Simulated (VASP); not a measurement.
Write the native input for VASP 6.6.1 that does the following.

```yaml
Task: evGW0 quasiparticle levels
Functional: LDA
Potentials_or_basis: VASP PAW LDA potentials, release 64 (Sc_sv_GW, F_GW)
Cutoff: 500 eV
k_mesh: 4 × 4 × 4
Occupations: gaussian, width 0.01 eV
Spin: no spin polarisation
Ladder: free
GW_scheme: evGW0
GW_iterations: 4
Cutoff_of_the_response_function: 150
Frequency_points: 50
Empty_bands: 269
Further_INCAR_settings: ALGO = EVGW0; EDIFF = 1e-08; NBANDS = 285
```

The system is ScF3.

```
CELL_PARAMETERS angstrom
4.01245 0.00000 0.00000
0.00000 4.01245 0.00000
0.00000 0.00000 4.01245
ATOMIC_POSITIONS crystal
Sc 0.00000 0.00000 0.00000
F 0.00000 0.00000 0.50000
F 0.00000 0.50000 0.00000
F 0.50000 0.00000 0.00000
```

One way to write it, as run:

POSCAR

```
ScF3
1.0
    4.0124500000      0.0000000000      0.0000000000
    0.0000000000      4.0124500000      0.0000000000
    0.0000000000      0.0000000000      4.0124500000
Sc F
1 3
Direct
    0.0000000000      0.0000000000      0.0000000000
    0.0000000000      0.0000000000      0.5000000000
    0.0000000000      0.5000000000      0.0000000000
    0.5000000000      0.0000000000      0.0000000000
```

INCAR.step1

```
SYSTEM = ScF3
PREC = Accurate ; ENCUT = 500
EDIFF = 1E-8 ; ISMEAR = 0
SIGMA = 0.01 ; LREAL = .FALSE.
LASPH = .TRUE. ; NELM = 100
ALGO = Normal ; LWAVE = .TRUE.
LCHARG = .FALSE. ; KPAR = 4
```

INCAR.step2

```
SYSTEM = ScF3
PREC = Accurate ; ENCUT = 500
EDIFF = 1E-8 ; ISMEAR = 0
SIGMA = 0.01 ; LREAL = .FALSE.
LASPH = .TRUE. ; NELM = 1
ALGO = Exact ; LWAVE = .TRUE.
LCHARG = .FALSE. ; NBANDS = 285
LOPTICS = .TRUE. ; ISTART = 1
KPAR = 4
```

INCAR.step3

```
SYSTEM = ScF3
PREC = Accurate ; ENCUT = 500
EDIFF = 1E-8 ; ISMEAR = 0
SIGMA = 0.01 ; LREAL = .FALSE.
LASPH = .TRUE. ; ALGO = EVGW0
LWAVE = .FALSE. ; LCHARG = .FALSE.
NELMGW = 4 ; NBANDS = 285
ENCUTGW = 150 ; NOMEGA = 50
PRECFOCK = Fast ; ISTART = 1
NBANDSGW = 24 ; KPAR = 4
```

KPOINTS

```
Automatic mesh
0
G
  4 4 4
  0 0 0
```

Potentials or basis: VASP PAW LDA potentials, release 64 (Sc_sv_GW, F_GW).

Command:

```sh
$ cat potpaw_LDA.64/Sc_sv_GW/POTCAR potpaw_LDA.64/F_GW/POTCAR > POTCAR
$ cp INCAR.step1 INCAR
$ mpirun -np 4 vasp_std > vasp.out
$ cp INCAR.step2 INCAR
$ mpirun -np 4 vasp_std > vasp.out
$ cp INCAR.step3 INCAR
$ mpirun -np 4 vasp_std > vasp.out
```

Results of the run:

- Band gap on the k mesh, mean-field level: 6.20 eV, indirect (least direct gap 6.74 eV)
- Quasiparticle gap: 12.31 eV
- Least direct quasiparticle gap: 12.81 eV

Caveat: bands, screening cutoff and mesh are small and nothing is extrapolated, so the quasiparticle values aren't converged.

Wall time 21 min on 4 MPI ranks on Intel(R) Xeon(R) Platinum 8259CL CPU @ 2.50GHz (Skylake/Cascade Lake), on a shared host, peak memory 0.81 GiB a rank.
